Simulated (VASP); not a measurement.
# LaC2 (I4/mmm) in VASP: notebook

Runs on LaC2. Level: r2SCAN+rVV10. Tasks: relaxation of cell and atoms, relaxation of shape and atoms at fixed volume.

All numbers are computed with VASP 6.6.1; they aren't measurements. Logs are shortened: lines on timing, memory, paths and dates and some standing lists are left out, and cuts for length are marked.

## Step 1: Starting point

It takes space group I4/mmm (No. 139, tetragonal). The conventional cell has a = 3.934 Å, b = 3.934 Å, c = 6.572 Å, α = 90.00°, β = 90.00°, γ = 90.00°. Around La (site symmetry 4/mmm) lie 10 C at 2.65 to 2.85 Å. C (site symmetry 4mm) has 1 C at 1.27 Å as nearest neighbours.

## Step 2: Relaxation of cell and atoms, r2SCAN+rVV10

INCAR

```
SYSTEM = LaC2
  ALGO = Normal
  BPARAM = 11.95
  CPARAM = 0.0093
  EDIFF = 1E-7
  EDIFFG = -0.002
  ENCUT = 520
  IBRION = 2
  ISIF = 3
  ISMEAR = 0
  IVDW_NL = 2
  LASPH = .True.
  LCHARG = .False.
  LMIXTAU = .True.
  LREAL = .False.
  LUSE_VDW = .True.
  LWAVE = .False.
  METAGGA = R2SCAN
  NELM = 80
  NSW = 80
  PREC = Accurate
  SIGMA = 0.1
```

KPOINTS

```
k-points
0
Gamma
  16 16 16
  0 0 0
```

POSCAR

```
LaC2
1.0
   -1.9670000000      1.9670000000      3.2860000000
    1.9670000000     -1.9670000000      3.2860000000
    1.9670000000      1.9670000000     -3.2860000000
La C
1 2
Direct
    0.0000000000      0.0000000000      0.0000000000
    0.4030000000      0.4030000000      0.0000000000
    0.5970000000      0.5970000000      0.0000000000
```

Potentials or basis: VASP PAW PBE potentials, release 64 (La, C).

Started as:

```bash
cat potpaw_PBE.64/La/POTCAR potpaw_PBE.64/C/POTCAR > POTCAR
mpirun -np 1 vasp_std > vasp.out
```

OUTCAR:

```text
SYSTEM = LaC2
   BPARAM = 11.95
   EDIFF = 1E-7
   EDIFFG = -0.002
   ENCUT = 520
   IBRION = 2
   ISIF = 3
   ISMEAR = 0
   IVDW_NL = 2
   LASPH = .True.
   LREAL = .False.
   METAGGA = R2SCAN
   NELM = 80
   NSW = 80
   PREC = Accurate

 ion  position               nearest neighbor table
   1  0.000  0.000  0.000-   2 2.65   3 2.65   3 2.85   2 2.85   3 2.85   3 2.85   3 2.85   2 2.85
                             2 2.85   2 2.85
   2  0.403  0.403  0.000-   3 1.27   1 2.65   1 2.85   1 2.85   1 2.85   1 2.85
   3  0.597  0.597  0.000-   2 1.27   1 2.65   1 2.85   1 2.85   1 2.85   1 2.85

  LATTYP: Found a body centered tetragonal cell.
 ALAT       =     3.9340000000
 C/A-ratio  =     1.6705643111

  Lattice vectors:

 A1 = (  -1.9670000000,   1.9670000000,   3.2860000000)
 A2 = (   1.9670000000,  -1.9670000000,   3.2860000000)
 A3 = (   1.9670000000,   1.9670000000,  -3.2860000000)

Analysis of symmetry for initial positions (statically):
=====================================================================
 Subroutine PRICEL returns:
 Original cell was already a primitive cell.

 Routine SETGRP: Setting up the symmetry group for a
 body centered tetragonal supercell.

 Subroutine GETGRP returns: Found 16 space group operations
 (whereof 16 operations were pure point group operations)
 out of a pool of 16 trial point group operations.

The static configuration has the point symmetry D_4h.

Analysis of symmetry for dynamics (positions and initial velocities):
=====================================================================
 Subroutine PRICEL returns:
 Original cell was already a primitive cell.

 Routine SETGRP: Setting up the symmetry group for a
 body centered tetragonal supercell.

 Subroutine GETGRP returns: Found 16 space group operations
 (whereof 16 operations were pure point group operations)
 out of a pool of 16 trial point group operations.

The dynamic configuration has the point symmetry D_4h.

 Subroutine INISYM returns: Found 16 space group operations
 (whereof 16 operations are pure point group operations),
 and found     1 'primitive' translations

----------------------------------------------------------------------------------------

                                     Primitive cell

  volume of cell :      50.8553

  direct lattice vectors                    reciprocal lattice vectors
    -1.967000000  1.967000000  3.286000000     0.000000000  0.254194204  0.152160682
     1.967000000 -1.967000000  3.286000000     0.254194204  0.000000000  0.152160682
     1.967000000  1.967000000 -3.286000000     0.254194204  0.254194204  0.000000000

  length of vectors
     4.305342495  4.305342495  4.305342495     0.296255914  0.296255914  0.359484891

  position of ions in fractional coordinates (direct lattice)
     0.000000000  0.000000000  0.000000000
     0.403000000  0.403000000  0.000000000
     0.597000000  0.597000000  0.000000000

  ion indices of the primitive-cell ions
   primitive index   ion index
                 1           1
                 2           2
                 3           3

----------------------------------------------------------------------------------------

 KPOINTS: k-points

Automatic generation of k-mesh.
 Grid dimensions read from file:
 generate k-points for:   16   16   16

 Generating k-lattice:

  Cartesian coordinates                     Fractional coordinates (reciprocal lattice)
     0.000000000  0.015887138  0.009510043     0.062500000 -0.000000000  0.000000000
     0.015887138  0.000000000  0.009510043    -0.000000000  0.062500000  0.000000000
     0.015887138  0.015887138  0.000000000     0.000000000  0.000000000  0.062500000

  Length of vectors
     0.018515995  0.018515995  0.022467806

  Shift w.r.t. Gamma in fractional coordinates (k-lattice)
     0.000000000  0.000000000  0.000000000

 Subroutine IBZKPT returns following result:
 ===========================================

 Found    349 irreducible k-points:

 Following reciprocal coordinates:
            Coordinates               Weight
  0.000000  0.000000  0.000000      1.000000
  0.062500 -0.000000  0.000000      8.000000
  0.125000 -0.000000  0.000000      8.000000
  0.187500  0.000000 -0.000000      8.000000
  0.250000 -0.000000  0.000000      8.000000
  0.312500  0.000000  0.000000      8.000000
[... 16 lines left out ...]
 -0.125000  0.062500 -0.000000     16.000000
 -0.062500  0.062500  0.000000      4.000000
 [... further k-points ...]
   k-points           NKPTS =    349   k-points in BZ     NKDIM =    349   number of bands    NBANDS=     13
   number of dos      NEDOS =    301   number of ions     NIONS =      3
   total plane-waves  NPLWV =  32768
   dimension x,y,z NGX =    32 NGY =   32 NGZ =   32
   dimension x,y,z NGXF=    64 NGYF=   64 NGZF=   64
   ions per type =               1   2
   NGX,Y,Z   is equivalent  to a cutoff of  12.36, 12.36, 12.36 a.u.
   NGXF,Y,Z  is equivalent  to a cutoff of  24.71, 24.71, 24.71 a.u.
 SYSTEM =  LaC2
   PREC   = accura    normal or accurate (medium, high low for compatibility)
   ISTART =      0    job   : 0-new  1-cont  2-samecut
   ICHARG =      2    charge: 1-file 2-atom 10-const
   ISPIN  =      1    spin polarized calculation?
   LNONCOLLINEAR =      F non collinear calculations
   LSORBIT =      F    spin-orbit coupling
   LASPH  =      T    aspherical Exc in radial PAW
   ENCUT  =  520.0 eV  38.22 Ry    6.18 a.u.   8.01  8.01  8.01*2*pi/ulx,y,z
   NELM   =     80;   NELMIN=  2; NELMDL= -5     # of ELM steps
   EDIFF  = 0.1E-06   stopping-criterion for ELM
   LREAL  =      F    real-space projection
   EDIFFG = -.2E-02   stopping-criterion for IOM
   NSW    =     80    number of steps for IOM
   IBRION =      2    ionic relax: 0-MD 1-quasi-New 2-CG
   NFREE  =      1    steps in history (QN), initial steepest desc. (CG)
   ISIF   =      3    stress and relaxation
   ISYM   =      2    0-nonsym 1-usesym 2-fastsym
   POTIM  = 0.5000    time-step for ionic-motion
   TEBEG  =    0.0;   TEEND  =   0.0 temperature during run
   PSTRESS=    0.0 pullay stress
   NELECT =      19.0000    total number of electrons
   NUPDOWN=      -1.0000    fix difference up-down
   EMIN   =  10.00;   EMAX   =-10.00  energy-range for DOS
   EFERMI =   0.00;   METHOD = LEGACY
   ISMEAR =     0;   SIGMA  =   0.10  broadening in eV -4-tet -1-fermi 0-gaus
   EFERMI_NEDOS =   21; number of points for ismear=-14 and -15
   IALGO  =     38    algorithm
   IMIX   =      4    mixing-type and parameters
     AMIX     =   0.40;   BMIX     =  1.00
     AMIX_MAG =   1.60;   BMIX_MAG =  1.00
  volume/ion in A,a.u.               =      16.95       114.40
  Fermi-wavevector in a.u.,A,eV,Ry     =   1.179091  2.228159 18.915571  1.390255
  Thomas-Fermi vector in A             =   2.315408
   LORBIT       =      0    0 simple, 1 ext, 2 COOP (PROOUT), +10 PAW based schemes
   METAGGA = R2SCAN    functional components
   LHFCALC =     F    Hartree Fock is set to
   AEXX    =    0.0000 exact exchange contribution
   IVDW_NL    =     2    kernel type
   BPARAM     =11.9500
   IVDW    =     0    specifies the selected vdW correction
   LEPSILON=     F    determine dielectric tensor
   LRPA    =     F    only Hartree local field effects (RPA)
 conjugate gradient relaxation of ions
 non-spin polarized calculation
 Gauss-broadening in eV      SIGMA  =   0.10
  energy-cutoff  :      520.00
  volume of cell :       50.86
 maximum number of plane-waves:      1404
   NGX = 15   NGY = 15   NGZ = 15

--------------------------------------- Ionic step        1  -------------------------------------------

 number of electron      19.0000001 magnetization

 Free energy of the ion-electron system (eV)
  ---------------------------------------------------
  ext. energy  EPLUGINS =         0.00000000
  ---------------------------------------------------
  free energy    TOTEN  =       -50.29244138 eV

  energy without entropy =      -50.28795225  energy(sigma->0) =      -50.29019682

------------------------ aborting loop because EDIFF is reached ----------------------------------------

  FORCE on cell =-STRESS in cart. coord.  units (eV):
  Direction    XX          YY          ZZ          XY          YZ          ZX
  --------------------------------------------------------------------------------------
  -------------------------------------------------------------------------------------
  Total        0.0128231      0.0128231      0.9880012      0.0000000      0.0000000      0.0000000
  in kB        0.4039857      0.4039857     31.1266057      0.0000000      0.0000000      0.0000000
  external PRESSURE =      10.6448590 kB  Pullay stress =       0.0000000 kB
[... 92 lines left out ...]
  FREE ENERGIE OF THE ION-ELECTRON SYSTEM (eV)
  ---------------------------------------------------
  free  energy   TOTEN  =       -50.2998535365 eV

  energy  without entropy=      -50.2954457846  energy(sigma->0) =      -50.29764966

[... ionic steps 4 to 7 ...]

--------------------------------------- Ionic step        8  -------------------------------------------

 number of electron      19.0000001 magnetization

------------------------ aborting loop because EDIFF is reached ----------------------------------------
[... 69 lines left out ...]
--------------------------------------- Ionic step       10  -------------------------------------------

 number of electron      19.0000001 magnetization

 Free energy of the ion-electron system (eV)
  ---------------------------------------------------
  ext. energy  EPLUGINS =         0.00000000
  ---------------------------------------------------
  free energy    TOTEN  =       -50.30049571 eV

  energy without entropy =      -50.29606775  energy(sigma->0) =      -50.29828173

 E-fermi :   7.5129     XC(G=0): -10.8373

 val. band max:        7.4937888806   @ k =  -0.2500   0.5000   0.0625
 cond. band min:       7.5173835170   @ k =  -0.1250   0.3125   0.0625
 fundamental gap:      0.0235946364
 Fermi energy:         7.5129441557

 k-point     1 :       0.0000    0.0000    0.0000
  band No.  band energies     occupation
      1     -26.2563      2.00000
      2      -9.3582      2.00000
      3      -9.3582      2.00000
      4      -9.2004      2.00000
      5      -8.3606      2.00000
      6       1.9048      2.00000
      7       2.3156      2.00000
      8       3.9910      2.00000
      9       3.9910      2.00000
     10       7.3607      1.96874
     11       7.3607      1.96874
     12       8.1449      0.00000
     13       9.6928      0.00000
[... 354 lines left out ...]
  band No.  band energies     occupation
      1     -26.2515      2.00000
      2      -9.5446      2.00000
      3      -9.3761      2.00000
      4      -9.2090      2.00000
      5      -8.1505      2.00000
      6       1.8716      2.00000
      7       2.3308      2.00000
      8       3.7650      2.00000
      9       3.9708      2.00000
     10       7.2165      1.99997
     11       7.5330      0.77690
     12       8.3002      0.00000
     13       9.7692      0.00000

 [... further k-points ...]

------------------------ aborting loop because EDIFF is reached ----------------------------------------

  FORCE on cell =-STRESS in cart. coord.  units (eV):
  Direction    XX          YY          ZZ          XY          YZ          ZX
  --------------------------------------------------------------------------------------
  -------------------------------------------------------------------------------------
  Total       -0.0027436     -0.0027436      0.0039893      0.0000000     -0.0000000      0.0000000
  in kB       -0.0864974     -0.0864974      0.1257681      0.0000000     -0.0000000      0.0000000
  external PRESSURE =      -0.0157422 kB  Pullay stress =       0.0000000 kB
[... 18 lines left out ...]
  FREE ENERGIE OF THE ION-ELECTRON SYSTEM (eV)
  ---------------------------------------------------
  free  energy   TOTEN  =       -50.3004957098 eV

  energy  without entropy=      -50.2960677455  energy(sigma->0) =      -50.29828173

 reached required accuracy - stopping structural energy minimisation
```

It took 83 min on 1 thread of Intel Xeon Platinum 8375C at 2.90GHz (Ice Lake), shared host; peak memory 0.59 GiB.

What came out:

```yaml
Free_energy: -50.3005 eV
Relaxed_volume: 16.94 Å³/atom
Relaxed_cell: a = 4.303 Å, b = 4.303 Å, c = 4.303 Å, α = 125.57°, β = 125.57°, γ = 80.59°
Space_group_after_relaxing_to_0.05_Å: I4/mmm (No. 139)
Energy_gained_by_relaxing: 2.7 meV/atom
Ionic_steps: 10
Pressure_after_relaxing: 0.0 GPa
Band_gap_on_the_k_mesh: none (metal or under the smearing width)
```

The path:
```tsv
step	energy change (eV)	largest force (eV/Å)	pressure (GPa)	volume (Å³)
1	0.0000	1.0310	1.06	50.86
2	0.2704	4.5918	-7.67	51.68
3	-0.0074	0.0399	-0.46	50.96
4	-0.0075	0.0372	-0.35	50.95
5	-0.0075	0.0544	-0.32	50.95
6	-0.0080	0.0049	0.15	50.75
7	-0.0080	0.0142	0.07	50.79
8	-0.0080	0.0692	-0.09	50.82
9	-0.0080	0.0069	0.02	50.80
10	-0.0081	0.0017	0.00	50.82
```

Final structure:
```
La C
1.0
    -1.96762    1.96762    3.28163
     1.96762   -1.96762    3.28163
     1.96762    1.96762   -3.28163
La C
1 2
Cartesian
  0.0000 0.0000 0.0000
  0.0000 0.0000 2.6364
  1.9676 1.9676 0.6452
```

Caveat: the PAW data sets were made with another functional, which shifts forces and pressure a little; pairwise dispersion overbinds metals, which lowers pressure and volume.

(Continued in part 2 of 2.)
